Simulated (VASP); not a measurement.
# Na2PH3O5 (P-1) in VASP: electric field gradients with PBE

Aim: the electric field gradients of Na2PH3O5 with PBE.

Everything below comes from runs of VASP 6.6.1. Logs are shortened: lines on timing, memory, paths and dates and some standing lists are left out, and cuts for length are marked.

## 1. The structure

The typed cell holds 22 atoms: a = 5.685 Å, b = 5.768 Å, c = 8.052 Å, α = 104.27°, β = 108.56°, γ = 101.69°.

The cell comes from a database or a generator and needn't be the stable form of this composition.

## 2. Electric field gradients, PBE

INCAR reads:

```
SYSTEM = Na2PH3O5
PREC = Accurate ; ENCUT = 520
EDIFF = 1E-8 ; ISMEAR = -1
SIGMA = 0.02 ; LREAL = Auto
LASPH = .True. ; NELM = 100
ALGO = Fast ; ISIF = 2
LWAVE = .False. ; LCHARG = .False.
GGA = PE ; LEFG = .True.
NBANDS = 69
```

KPOINTS reads:

```
regular mesh
0
Gamma
  5 4 3
  0 0 0
```

POSCAR reads:

```
Na2PH3O5
1.0
    5.6848970000      0.0000000000      0.0000000000
   -1.1685550000      5.6480460000      0.0000000000
   -2.5625170000     -2.5567820000      7.1928360000
Na H P O
4 6 2 10
Direct
    0.4836130000      0.3340610000      0.7856270000
    0.5163870000      0.6659390000      0.2143730000
    0.2636960000      0.7225580000      0.5634750000
    0.7363040000      0.2774420000      0.4365250000
    0.2501740000      0.1394300000      0.0602120000
    0.7498260000      0.8605700000      0.9397880000
    0.1980800000      0.7139120000      0.8825730000
    0.8019200000      0.2860880000      0.1174270000
    0.0579370000      0.4259390000      0.8447170000
    0.9420630000      0.5740610000      0.1552830000
    0.1286230000      0.0868470000      0.2933810000
    0.8713770000      0.9131530000      0.7066190000
    0.1928300000      0.2873410000      0.4792060000
    0.8071700000      0.7126590000      0.5207940000
    0.8350530000      0.0119970000      0.1662900000
    0.1649470000      0.9880030000      0.8337100000
    0.2199860000      0.8576990000      0.3100890000
    0.7800140000      0.1423010000      0.6899110000
    0.2979480000      0.2306780000      0.1967790000
    0.7020520000      0.7693220000      0.8032210000
    0.2301190000      0.5578470000      0.9026940000
    0.7698810000      0.4421530000      0.0973060000
```

Potentials or basis: VASP PAW PBE potentials, release 64 (Na_pv, H, P, O).

Launch:

```console
cat potpaw_PBE.64/Na_pv/POTCAR potpaw_PBE.64/H/POTCAR potpaw_PBE.64/P/POTCAR potpaw_PBE.64/O/POTCAR > POTCAR
mpirun -np 1 vasp_std > vasp.out
```

OUTCAR:

```text
SYSTEM = Na2PH3O5
   PREC = Accurate
   ENCUT = 520
   EDIFF = 1E-8
   ISMEAR = -1
   LREAL = Auto
   LASPH = .True.
   NELM = 100
   ISIF = 2
   GGA = PE

 ion  position               nearest neighbor table
   1  0.484  0.334  0.786-  22 2.36  21 2.38
   2  0.516  0.666  0.214-  21 2.36  22 2.38
   3  0.264  0.723  0.563-  17 2.32  13 2.35
   4  0.736  0.277  0.437-  18 2.32  14 2.35
   5  0.250  0.139  0.060-  19 1.01
   6  0.750  0.861  0.940-  20 1.01
   7  0.198  0.714  0.883-  21 0.99
   8  0.802  0.286  0.117-  22 0.99
   9  0.058  0.426  0.845-  21 0.99
  10  0.942  0.574  0.155-  22 0.99
  11  0.129  0.087  0.293-  13 1.53  17 1.53  15 1.56  19 1.64
  12  0.871  0.913  0.707-  14 1.53  18 1.53  16 1.56  20 1.64
  13  0.193  0.287  0.479-  11 1.53   3 2.35
  14  0.807  0.713  0.521-  12 1.53   4 2.35
  15  0.835  0.012  0.166-  11 1.56
  16  0.165  0.988  0.834-  12 1.56
  17  0.220  0.858  0.310-  11 1.53   3 2.32
  18  0.780  0.142  0.690-  12 1.53   4 2.32
  19  0.298  0.231  0.197-   5 1.01  11 1.64
  20  0.702  0.769  0.803-   6 1.01  12 1.64
  21  0.230  0.558  0.903-   9 0.99   7 0.99   2 2.36   1 2.38
  22  0.770  0.442  0.097-  10 0.99   8 0.99   1 2.36   2 2.38

  LATTYP: Found a triclinic cell.
 ALAT       =     5.7676636870
 B/A-ratio  =     1.2538386448
 C/A-ratio  =     1.4299763618
 COS(alpha) =     0.0056851251
 COS(beta)  =     0.3802749604
 COS(gamma) =     0.6382821566

  Lattice vectors:

 A1 = (  -1.1685550000,   5.6480460000,   0.0000000000)
 A2 = (   4.5163420000,   5.6480460000,   0.0000000000)
 A3 = (  -3.1223800000,   2.5567820000,  -7.1928360000)

Analysis of symmetry for initial positions (statically):
=====================================================================
 Subroutine PRICEL returns:
 Original cell was already a primitive cell.

 Routine SETGRP: Setting up the symmetry group for a
 triclinic supercell.

 Subroutine GETGRP returns: Found  2 space group operations
 (whereof  2 operations were pure point group operations)
[... 220 lines left out ...]
      6     -21.0179      2.00000
[... 1597 lines left out ...]
     63       9.9782      0.00000
     64      10.1590      0.00000

 [... further k-points ...]

 [bands above 64 left out]

------------------------ aborting loop because EDIFF is reached ----------------------------------------

  FORCE on cell =-STRESS in cart. coord.  units (eV):
  Direction    XX          YY          ZZ          XY          YZ          ZX
  --------------------------------------------------------------------------------------
  -------------------------------------------------------------------------------------
  Total       -0.3202445      0.2473899      0.3102815     -0.1085225      0.2743617     -0.1333363
  in kB       -2.2216273      1.7162143      2.1525112     -0.7528518      1.9033257     -0.9249919
  external PRESSURE =       0.5490327 kB  Pullay stress =       0.0000000 kB

 VOLUME and BASIS-vectors are now :
 -----------------------------------------------------------------------------
  energy-cutoff  :      520.00
  volume of cell :      230.95
      direct lattice vectors                 reciprocal lattice vectors
     5.684897000  0.000000000  0.000000000     0.175904682  0.036393878  0.075604386
    -1.168555000  5.648046000  0.000000000     0.000000000  0.177052382  0.062935446
    -2.562517000 -2.556782000  7.192836000     0.000000000  0.000000000  0.139027221

 POSITION                                       TOTAL-FORCE (eV/Angst)
 -----------------------------------------------------------------------------------
      0.34574     -0.12189      5.65089        -0.000969      0.021350     -0.015918
      1.60809      3.21315      1.54195         0.000969     -0.021350      0.015918
     -0.78918      2.64036      4.05298        -0.021593     -0.035810      0.027780
      2.74300      0.45091      3.13985         0.021593      0.035810     -0.027780
      1.10499      0.63356      0.43310        -0.023296     -0.116835     -0.064265
      0.84884      2.45771      6.75974         0.023296      0.116835      0.064265
[... 14 lines left out ...]
     -1.65684      0.84275      6.49293        -0.113249     -0.049980     -0.064885
      3.61067      2.24851      0.69991         0.113249      0.049980      0.064885
 -----------------------------------------------------------------------------------
    total drift:                               -0.000000     -0.000000      0.000000

  FREE ENERGIE OF THE ION-ELECTRON SYSTEM (eV)
  ---------------------------------------------------
  free  energy   TOTEN  =      -124.4011855931 eV

  energy  without entropy=     -124.4011855931  energy(sigma->0) =     -124.40118559

 Electric field gradients (V/A^2)
---------------------------------------------------------------------
 ion       V_xx      V_yy      V_zz      V_xy      V_xz      V_yz
---------------------------------------------------------------------
   1      -4.236     9.909    -5.673     6.120    -1.999     1.074
   2      -4.236     9.909    -5.673     6.120    -1.999     1.074
   3       3.475    -3.026    -0.449     4.000    -1.470     5.260
   4       3.475    -3.026    -0.449     4.000    -1.470     5.260
   5     -11.399   -11.384    22.783     0.248    -7.317     6.207
   6     -11.399   -11.384    22.783     0.248    -7.317     6.207
[... 14 lines left out ...]
  21     -17.096   107.758   -90.662    25.051    65.080    22.236
  22     -17.096   107.758   -90.662    25.051    65.080    22.236
---------------------------------------------------------------------

 Electric field gradients after diagonalization (V/A^2)
 (convention: |V_zz| > |V_xx| > |V_yy|)
----------------------------------------------------------------------
 ion       V_xx      V_yy      V_zz     asymmetry (V_yy - V_xx)/ V_zz
----------------------------------------------------------------------
   1      -8.383    -3.811    12.194       0.375
   2      -8.383    -3.811    12.194       0.375
   3       5.639     2.899    -8.538       0.321
   4       5.639     2.899    -8.538       0.321
   5     -14.132   -11.145    25.277       0.118
   6     -14.132   -11.145    25.277       0.118
[... 14 lines left out ...]
  21     118.933     9.890  -128.824       0.846
  22     118.933     9.890  -128.824       0.846
----------------------------------------------------------------------

           NMR quadrupolar parameters

 Cq : quadrupolar parameter    Cq=e*Q*V_zz/h
 eta: asymmetry parameters     (V_yy - V_xx)/ V_zz
 Q  : nuclear electric quadrupole moment in mb (millibarn)
----------------------------------------------------------------------
 ion       Cq(MHz)       eta       Q (mb)
----------------------------------------------------------------------
   1       0.029       0.375       1.000
   2       0.029       0.375       1.000
   3      -0.021       0.321       1.000
   4      -0.021       0.321       1.000
   5       0.061       0.118       1.000
   6       0.061       0.118       1.000
[... 14 lines left out ...]
  21      -0.311       0.846       1.000
  22      -0.311       0.846       1.000
----------------------------------------------------------------------
```

OSZICAR:

```text
N       E                     dE             d eps       ncg     rms          rms(c)
DAV:   1     0.119597620023E+04    0.11960E+04   -0.51249E+04  4278   0.164E+03
DAV:   2     0.363695494349E+02   -0.11596E+04   -0.10949E+04  4822   0.440E+02
DAV:   3    -0.130436857030E+03   -0.16681E+03   -0.16427E+03  4633   0.185E+02
[... 16 lines left out ...]
RMM:  20    -0.124401185569E+03   -0.98594E-07   -0.81674E-07  5579   0.327E-03    0.117E-03
RMM:  21    -0.124401185523E+03    0.45899E-07   -0.12781E-07  5930   0.148E-03    0.248E-03
RMM:  22    -0.124401185565E+03   -0.41858E-07   -0.75112E-08  5279   0.952E-04    0.115E-03
RMM:  23    -0.124401185595E+03   -0.29671E-07   -0.91698E-08  5413   0.102E-03    0.644E-04
RMM:  24    -0.124401185593E+03    0.17335E-08   -0.10290E-08  3804   0.431E-04
   1 F= -.12440119E+03 E0= -.12440119E+03  d E =-.221183E-10
```

stdout:

```text
POSCAR found type information on POSCAR NaH P O
 POSCAR found :  4 types and      22 ions
 scaLAPACK will be used
 LDA part: xc-table for (Slater+PW92), standard interpolation
 POSCAR, INCAR and KPOINTS ok, starting setup
 FFT: planning ... GRIDC
 FFT: planning ... GRID_SOFT
 FFT: planning ... GRID
 WAVECAR not read
 entering main loop
WARNING in EDDRMM: call to ZHEGV failed, returncode =   6  3     59
WARNING in EDDRMM: call to ZHEGV failed, returncode =   6  3     63
WARNING in EDDRMM: call to ZHEGV failed, returncode =   8  4     61
WARNING in EDDRMM: call to ZHEGV failed, returncode =   8  4     63
WARNING in EDDRMM: call to ZHEGV failed, returncode =   8  4     59
ion   1
     0.0000330    -0.1231637    -0.0200238     0.0996868     0.0364759     0.1393338
     0.0000455    -0.1231637    -0.0200238     0.0996868     0.0364759     0.1393338
     0.0000627    -0.1231637    -0.0200238     0.0996868     0.0364759     0.1393338
     0.0000863    -0.1231637    -0.0200238     0.0996868     0.0364759     0.1393338

     0.0000330    -5.2838308    -0.8613127     4.2449333     1.6727111     5.9971696
     0.0000455    -5.2838281    -0.8613123     4.2449312     1.6727103     5.9971666
     0.0000627    -5.2838237    -0.8613116     4.2449276     1.6727088     5.9971615
     0.0000863    -5.2838162    -0.8613104     4.2449216     1.6727065     5.9971530
[... 100 lines left out ...]
ion  11
     0.0000365    -3.5026090     2.6887531     0.6420676     1.5560471    -0.4814413
     0.0000503    -3.5026090     2.6887531     0.6420676     1.5560471    -0.4814413
     0.0000692    -3.5026090     2.6887531     0.6420676     1.5560471    -0.4814413
     0.0000953    -3.5026090     2.6887531     0.6420676     1.5560471    -0.4814413

     0.0000365   -30.1650971    21.7433640     8.5393730    12.7869576
```

It took 11 min on 1 thread of Intel Xeon 6975P-C (Granite Rapids), shared host; peak memory 0.53 GiB.

What came out:

```yaml
Free_energy: -124.4012 eV
Pressure: 0.1 GPa
Largest_force: 0.140 eV/Å
Band_gap_on_the_k_mesh: 4.82 eV, indirect (least direct gap 4.83 eV)
```

Forces on the atoms (eV/Å):
```
Na  -0.001  0.021 -0.016
Na   0.001 -0.021  0.016
Na  -0.022 -0.036  0.028
Na   0.022  0.036 -0.028
H   -0.023 -0.117 -0.064
H    0.023  0.117  0.064
H    0.021  0.000  0.020
H   -0.021  0.000 -0.020
H    0.118  0.060 -0.006
H   -0.118 -0.060  0.006
P    0.050  0.003 -0.101
P   -0.050 -0.003  0.101
O    0.031 -0.006  0.026
O   -0.031  0.006 -0.026
O    0.017 -0.001  0.002
O   -0.017  0.001 -0.002
O    0.059 -0.004 -0.027
O   -0.059  0.004  0.027
O   -0.001  0.006  0.048
O    0.001 -0.006 -0.048
O   -0.113 -0.050 -0.065
O    0.113  0.050  0.065
```

Stress tensor (GPa, compression positive):
```
-0.22 -0.08 -0.09
-0.08  0.17  0.19
-0.09  0.19  0.22
```

Electric field gradients, principal values (V/Å²):
```csv
atom,Vxx,Vyy,Vzz
1 Na,-3.811,-8.383,12.194
2 Na,-3.811,-8.383,12.194
3 Na,2.899,5.639,-8.538
4 Na,2.899,5.639,-8.538
5 H,-11.145,-14.132,25.277
6 H,-11.145,-14.132,25.277
7 H,-13.546,-17.335,30.881
8 H,-13.546,-17.335,30.881
9 H,-13.923,-18.220,32.143
10 H,-13.923,-18.220,32.143
11 P,-16.810,-33.774,50.584
12 P,-16.810,-33.774,50.584
13 O,-37.961,-43.090,81.051
14 O,-37.961,-43.090,81.051
15 O,-32.678,-47.886,80.564
16 O,-32.678,-47.886,80.564
17 O,-36.775,-46.488,83.263
18 O,-36.775,-46.488,83.263
19 O,-6.092,-106.371,112.463
20 O,-6.092,-106.371,112.463
21 O,9.890,118.933,-128.824
22 O,9.890,118.933,-128.824
```

Caveat: an odd mesh through Γ misses points on the zone boundary, where band edges often lie.
